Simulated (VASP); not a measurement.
# LaAs (I4mm) in VASP: a series of runs

The runs below take LaAs through single point, with r2SCAN.

All numbers are computed with VASP 6.6.1; they aren't measurements. Logs are shortened: lines on timing, memory, paths and dates and some standing lists are left out, and cuts for length are marked.

**1. The cell of the first run**

Symmetry: I4mm, No. 107, tetragonal system. The conventional cell has a = 4.349 Å, b = 4.349 Å, c = 6.151 Å, α = 90.00°, β = 90.00°, γ = 90.00°. La (site symmetry 4mm) has 6 As at 2.98 to 3.18 Å within 3.9 Å. Within 3.9 Å of As (site symmetry 4mm) lie 6 La at 2.98 to 3.18 Å.

**2. Single point, r2SCAN**

File POSCAR:

```
LaAs
1.0
    0.0000000000      3.0755000000      3.0755000000
    3.0755000000      0.0000000000      3.0755000000
    3.0755000000      3.0755000000      0.0000000000
La As
1 1
Direct
    0.5162575191      0.4837424809      0.4837424809
    0.0000000000      0.0000000000      0.0000000000
```

File INCAR.step1:

```
SYSTEM = LaAs
ALGO = Normal
EDIFF = 1E-4
ENCUT = 520
GGA = PE
ISMEAR = -1
LASPH = .True.
LCHARG = .False.
LREAL = .False.
LWAVE = .True.
NBANDS = 15
NELM = 60
PREC = Accurate
SIGMA = 0.1
```

File INCAR.step2:

```
SYSTEM = LaAs
ALGO = Normal
EDIFF = 1E-6
ENCUT = 520
ISIF = 2
ISMEAR = -1
ISTART = 1
LASPH = .True.
LCHARG = .True.
LELF = .True.
LMIXTAU = .True.
LREAL = .False.
LVHAR = .True.
LWAVE = .False.
METAGGA = R2SCAN
NBANDS = 15
NELM = 60
PREC = Accurate
SIGMA = 0.1
```

File KPOINTS:

```
k-points
0
Gamma
  7 7 7
  0 0 0
```

Potentials or basis: VASP PAW PBE potentials, release 64 (La, As).

Command:

```
$ cat potpaw_PBE.64/La/POTCAR potpaw_PBE.64/As/POTCAR > POTCAR
$ cp INCAR.step1 INCAR
$ mpirun -np 1 vasp_std > vasp.out
$ cp INCAR.step2 INCAR
$ mpirun -np 1 vasp_std > vasp.out
```

OUTCAR:

```text
SYSTEM = LaAs
   EDIFF = 1E-6
   ENCUT = 520
   ISIF = 2
   ISMEAR = -1
   ISTART = 1
   LASPH = .True.
   LREAL = .False.
   METAGGA = R2SCAN
   NELM = 60
   PREC = Accurate

 ion  position               nearest neighbor table
   1  0.516  0.484  0.484-   2 2.98   2 3.08   2 3.08   2 3.08   2 3.08   2 3.18
   2  0.000  0.000  0.000-   1 2.98   1 3.08   1 3.08   1 3.08   1 3.08   1 3.18

  LATTYP: Found a face centered cubic cell.
 ALAT       =     6.1510000000

  Lattice vectors:

 A1 = (   0.0000000000,   3.0755000000,   3.0755000000)
 A2 = (   3.0755000000,   0.0000000000,   3.0755000000)
 A3 = (   3.0755000000,   3.0755000000,   0.0000000000)

Analysis of symmetry for initial positions (statically):
=====================================================================
 Subroutine PRICEL returns:
 Original cell was already a primitive cell.

 Routine SETGRP: Setting up the symmetry group for a
 face centered cubic supercell.

 Subroutine GETGRP returns: Found  8 space group operations
 (whereof  8 operations were pure point group operations)
 out of a pool of 48 trial point group operations.

The static configuration has the point symmetry C_4v.

Analysis of symmetry for dynamics (positions and initial velocities):
=====================================================================
 Subroutine PRICEL returns:
 Original cell was already a primitive cell.

 Routine SETGRP: Setting up the symmetry group for a
 face centered cubic supercell.

 Subroutine GETGRP returns: Found  8 space group operations
 (whereof  8 operations were pure point group operations)
 out of a pool of 48 trial point group operations.

The dynamic configuration has the point symmetry C_4v.

 Subroutine INISYM returns: Found  8 space group operations
 (whereof  8 operations are pure point group operations),
 and found     1 'primitive' translations

----------------------------------------------------------------------------------------

                                     Primitive cell

  volume of cell :      58.1805

  direct lattice vectors                    reciprocal lattice vectors
     0.000000000  3.075500000  3.075500000    -0.162575191  0.162575191  0.162575191
     3.075500000  0.000000000  3.075500000     0.162575191 -0.162575191  0.162575191
     3.075500000  3.075500000  0.000000000     0.162575191  0.162575191 -0.162575191

  length of vectors
     4.349413811  4.349413811  4.349413811     0.281588491  0.281588491  0.281588491

  position of ions in fractional coordinates (direct lattice)
     0.516257519  0.483742481  0.483742481
     0.000000000  0.000000000  0.000000000

  ion indices of the primitive-cell ions
   primitive index   ion index
                 1           1
                 2           2

----------------------------------------------------------------------------------------

 KPOINTS: k-points

Automatic generation of k-mesh.
 Grid dimensions read from file:
 generate k-points for:    7    7    7

 Generating k-lattice:

  Cartesian coordinates                     Fractional coordinates (reciprocal lattice)
    -0.023225027  0.023225027  0.023225027     0.142857143  0.000000000  0.000000000
     0.023225027 -0.023225027  0.023225027     0.000000000  0.142857143  0.000000000
     0.023225027  0.023225027 -0.023225027     0.000000000  0.000000000  0.142857143

  Length of vectors
     0.040226927  0.040226927  0.040226927

  Shift w.r.t. Gamma in fractional coordinates (k-lattice)
     0.000000000  0.000000000  0.000000000

 Subroutine IBZKPT returns following result:
 ===========================================

 Found     40 irreducible k-points:

 Following reciprocal coordinates:
            Coordinates               Weight
  0.000000  0.000000  0.000000      1.000000
  0.142857  0.000000  0.000000      8.000000
  0.285714  0.000000  0.000000      8.000000
  0.428571  0.000000  0.000000      8.000000
  0.142857  0.142857  0.000000      4.000000
  0.000000  0.142857  0.142857      2.000000
[... 16 lines left out ...]
 -0.285714  0.285714  0.000000      8.000000
  0.000000 -0.285714  0.285714      4.000000
 [... further k-points ...]
   k-points           NKPTS =     40   k-points in BZ     NKDIM =     40   number of bands    NBANDS=     15
   number of dos      NEDOS =    301   number of ions     NIONS =      2
   total plane-waves  NPLWV =  32768
   dimension x,y,z NGX =    32 NGY =   32 NGZ =   32
   dimension x,y,z NGXF=    64 NGYF=   64 NGZF=   64
   ions per type =               1   1
   NGX,Y,Z   is equivalent  to a cutoff of  12.23, 12.23, 12.23 a.u.
   NGXF,Y,Z  is equivalent  to a cutoff of  24.46, 24.46, 24.46 a.u.
 SYSTEM =  LaAs
   PREC   = accura    normal or accurate (medium, high low for compatibility)
   ISTART =      1    job   : 0-new  1-cont  2-samecut
   ICHARG =      0    charge: 1-file 2-atom 10-const
   ISPIN  =      1    spin polarized calculation?
   LNONCOLLINEAR =      F non collinear calculations
   LSORBIT =      F    spin-orbit coupling
   LASPH  =      T    aspherical Exc in radial PAW
   ENCUT  =  520.0 eV  38.22 Ry    6.18 a.u.   8.09  8.09  8.09*2*pi/ulx,y,z
   NELM   =     60;   NELMIN=  2; NELMDL=  0     # of ELM steps
   EDIFF  = 0.1E-05   stopping-criterion for ELM
   LREAL  =      F    real-space projection
   EDIFFG = 0.1E-04   stopping-criterion for IOM
   NSW    =      0    number of steps for IOM
   IBRION =     -1    ionic relax: 0-MD 1-quasi-New 2-CG
   NFREE  =      0    steps in history (QN), initial steepest desc. (CG)
   ISIF   =      2    stress and relaxation
   ISYM   =      2    0-nonsym 1-usesym 2-fastsym
   POTIM  = 0.5000    time-step for ionic-motion
   TEBEG  =    0.0;   TEEND  =   0.0 temperature during run
   PSTRESS=    0.0 pullay stress
   NELECT =      16.0000    total number of electrons
   NUPDOWN=      -1.0000    fix difference up-down
   EMIN   =  10.00;   EMAX   =-10.00  energy-range for DOS
   EFERMI =   0.00;   METHOD = LEGACY
   ISMEAR =    -1;   SIGMA  =   0.10  broadening in eV -4-tet -1-fermi 0-gaus
   EFERMI_NEDOS =   21; number of points for ismear=-14 and -15
   IALGO  =     38    algorithm
   IMIX   =      4    mixing-type and parameters
     AMIX     =   0.40;   BMIX     =  1.00
     AMIX_MAG =   1.60;   BMIX_MAG =  1.00
  volume/ion in A,a.u.               =      29.09       196.31
  Fermi-wavevector in a.u.,A,eV,Ry     =   1.064606  2.011814 15.420665  1.133387
  Thomas-Fermi vector in A             =   2.200131
   LORBIT       =      0    0 simple, 1 ext, 2 COOP (PROOUT), +10 PAW based schemes
   METAGGA = R2SCAN    functional components
   LHFCALC =     F    Hartree Fock is set to
   AEXX    =    0.0000 exact exchange contribution
   IVDW    =     0    specifies the selected vdW correction
   LEPSILON=     F    determine dielectric tensor
   LRPA    =     F    only Hartree local field effects (RPA)
 non-spin polarized calculation
  energy-cutoff  :      520.00
  volume of cell :       58.18
 maximum number of plane-waves:      1584
   NGX = 17   NGY = 17   NGZ = 17

 number of electron      16.0000000 magnetization

 Free energy of the ion-electron system (eV)
  ---------------------------------------------------
  ext. energy  EPLUGINS =         0.00000000
  ---------------------------------------------------
  free energy    TOTEN  =       -48.12548877 eV

  energy without entropy =      -48.12073899  energy(sigma->0) =      -48.12311388

 E-fermi :   6.0809     XC(G=0): -10.0949

 val. band max:        5.9813848181   @ k =   0.0000   0.0000   0.0000
 cond. band min:       6.0978243119   @ k =   0.0000   0.4286   0.4286
 fundamental gap:      0.1164394938
 Fermi energy:         6.0808878198

 k-point     1 :       0.0000    0.0000    0.0000
  band No.  band energies     occupation
      1     -27.2298      2.00000
      2     -10.3630      2.00000
      3     -10.3558      2.00000
      4     -10.3558      2.00000
      5      -4.3241      2.00000
      6       5.9782      1.47253
      7       5.9782      1.47253
      8       5.9814      1.46016
      9       7.8665      0.00000
     10       7.8989      0.00000
     11       7.8989      0.00000
     12       8.7029      0.00000
     13       8.7274      0.00000
     14       8.7979      0.00000
     15       9.3386      0.00000

 k-point     2 :       0.1429    0.0000    0.0000
  band No.  band energies     occupation
      1     -27.2223      2.00000
      2     -10.4882      2.00000
      3     -10.3657      2.00000
      4     -10.3619      2.00000
      5      -4.0772      2.00000
      6       5.0629      1.99992
      7       5.4323      1.99696
      8       5.4744      1.99536
      9       7.9029      0.00000
     10       8.1301      0.00000
     11       8.1360      0.00000
     12       8.9980      0.00000
     13       9.0079      0.00000
     14       9.0244      0.00000
     15       9.3408      0.00000

 k-point     3 :       0.2857    0.0000    0.0000
  band No.  band energies     occupation
      1     -27.2053      2.00000
      2     -10.7542      2.00000
      3     -10.3792      2.00000
      4     -10.3755      2.00000
      5      -3.5143      2.00000
      6       3.7227      2.00000
      7       4.6406      2.00000
      8       4.6581      2.00000
      9       8.1338      0.00000
     10       8.6498      0.00000
     11       8.6515      0.00000
     12       9.1638      0.00000
     13       9.1666      0.00000
     14       9.2133      0.00000
     15       9.3464      0.00000
[... 343 lines left out ...]
 k-point    23 :      -0.2857    0.2857    0.0000
  band No.  band energies     occupation
      1     -27.1845      2.00000
      2     -10.7982      2.00000
      3     -10.5912      2.00000
      4     -10.4128      2.00000
      5      -3.3245      2.00000
      6       3.3613      2.00000
      7       4.3333      2.00000
      8       4.7333      2.00000
      9       8.6890      0.00000
     10       8.6977      0.00000
     11       8.8263      0.00000
     12       9.0927      0.00000
     13       9.2037      0.00000
     14       9.2612      0.00000
     15       9.3119      0.00000

 k-point    24 :       0.0000   -0.2857    0.2857
  band No.  band energies     occupation
      1     -27.1844      2.00000
      2     -10.7952      2.00000
      3     -10.5973      2.00000
      4     -10.4103      2.00000
      5      -3.3256      2.00000
      6       3.3605      2.00000
      7       4.3307      2.00000
      8       4.7635      2.00000
      9       8.6488      0.00000
     10       8.7135      0.00000
     11       8.8179      0.00000
     12       9.0988      0.00000
     13       9.2065      0.00000
     14       9.2610      0.00000
     15       9.3115      0.00000

 [... further k-points ...]
[... 5 lines left out ...]
  --------------------------------------------------------------------------------------
  -------------------------------------------------------------------------------------
  Total        0.8240233      0.5415737      0.5415737      0.0000000      0.0000000      0.0000000
  in kB       22.6920059     14.9138907     14.9138907      0.0000000      0.0000000      0.0000000
  external PRESSURE =      17.5065958 kB  Pullay stress =       0.0000000 kB

 VOLUME and BASIS-vectors are now :
 -----------------------------------------------------------------------------
  energy-cutoff  :      520.00
  volume of cell :       58.18
      direct lattice vectors                 reciprocal lattice vectors
     0.000000000  3.075500000  3.075500000    -0.162575191  0.162575191  0.162575191
     3.075500000  0.000000000  3.075500000     0.162575191 -0.162575191  0.162575191
     3.075500000  3.075500000  0.000000000     0.162575191  0.162575191 -0.162575191

 POSITION                                       TOTAL-FORCE (eV/Angst)
 -----------------------------------------------------------------------------------
      2.97550      3.07550      3.07550         0.319025      0.000000      0.000000
      0.00000      0.00000      0.00000        -0.319025      0.000000      0.000000
 -----------------------------------------------------------------------------------
    total drift:                                0.004907     -0.000000     -0.000000

  FREE ENERGIE OF THE ION-ELECTRON SYSTEM (eV)
  ---------------------------------------------------
  free  energy   TOTEN  =       -48.1254887674 eV

  energy  without entropy=      -48.1207389937  energy(sigma->0) =      -48.12311388
```

It took 2.3 min on 1 thread of Intel Xeon Platinum 8259CL at 2.50GHz (Skylake/Cascade Lake), shared host; peak memory 0.21 GiB.

What came out:

```yaml
Free_energy: -48.1255 eV
Pressure: 1.8 GPa
Largest_force: 0.319 eV/Å
Band_gap_on_the_k_mesh: 0.12 eV (least direct gap 0.43 eV)
```

Forces in eV/Å, atoms in the order of the input:
```
La   0.319  0.000  0.000
As  -0.319  0.000  0.000
```

Stress tensor (GPa, compression positive):
```
2.27 0.00 0.00
0.00 1.49 0.00
0.00 0.00 1.49
```

Levels at points of the mesh, in eV from the valence-band top:
```csv
k point,band 6,band 7,band 8,band 9,band 10,band 11
"(0.00, 0.00, 0.00)",0.00,0.00,0.00,1.89,1.92,1.92
```

Caveat: the PAW data sets were made with another functional, which shifts forces and pressure a little; spin-orbit coupling is left out, which moves the levels of the heavy elements; an odd mesh through Γ misses points on the zone boundary, where band edges can lie.

**3. Single point, r2SCAN**

POSCAR: that of step 2 with these lines changed.

```diff
@@ -8,3 +8,3 @@
 Direct
-    0.5162575191      0.4837424809      0.4837424809
+    0.5081287596      0.4918712404      0.4918712404
     0.0000000000      0.0000000000      0.0000000000
```

File INCAR.step1:

```
PREC = Accurate
ENCUT = 520
ISMEAR = -1
SIGMA = 0.1
LREAL = False
LASPH = True
NELM = 60
NBANDS = 15
GGA = PE
ALGO = Normal
EDIFF = 1E-4
LWAVE = True
LCHARG = False
```

File INCAR.step2:

```
PREC = Accurate
ENCUT = 520
EDIFF = 1E-6
ISMEAR = -1
SIGMA = 0.1
LREAL = False
LASPH = True
NELM = 60
ALGO = Normal
ISIF = 2
LWAVE = False
LCHARG = False
METAGGA = R2SCAN
LMIXTAU = True
NBANDS = 15
ISTART = 1
```

File KPOINTS:

```
Automatic mesh
0
Gamma
  7 7 7
```

Potentials or basis: VASP PAW PBE potentials, release 64 (La, As).

Command:

```
$ cat potpaw_PBE.64/La/POTCAR potpaw_PBE.64/As/POTCAR > POTCAR
$ cp INCAR.step1 INCAR
$ mpirun -np 1 vasp_std > vasp.out
$ cp INCAR.step2 INCAR
$ mpirun -np 1 vasp_std > vasp.out
```

Run time: 2 min. Hardware: 1 thread of Intel Xeon Platinum 8259CL at 2.50GHz (Skylake/Cascade Lake), shared host; peak memory 0.22 GiB.

Results (log left out):

* Free energy: -48.1368 eV
* Pressure: 1.7 GPa
* Largest force: 0.146 eV/Å
* Band gap on the k mesh: 0.09 eV (least direct gap 0.43 eV)

Forces on the atoms (eV/Å):
```
La   0.146  0.000  0.000
As  -0.146  0.000  0.000
```

Stress tensor (GPa, compression positive):
```
1.81 0.00 0.00
0.00 1.61 0.00
0.00 0.00 1.61
```

Levels at points of the mesh, in eV from the valence-band top:
```csv
k point,band 4,band 5,band 6,band 7,band 8,band 9,band 10,band 11,band 12,band 13
"(0.00, 0.00, 0.00)",-16.37,-10.34,0.00,0.00,0.00,1.85,1.86,1.86,2.69,2.70
```

Caveat: the PAW data sets were made with another functional, which shifts forces and pressure a little; spin-orbit coupling is left out, which moves the levels of the heavy elements; an odd mesh through Γ misses points on the zone boundary, where band edges can lie.
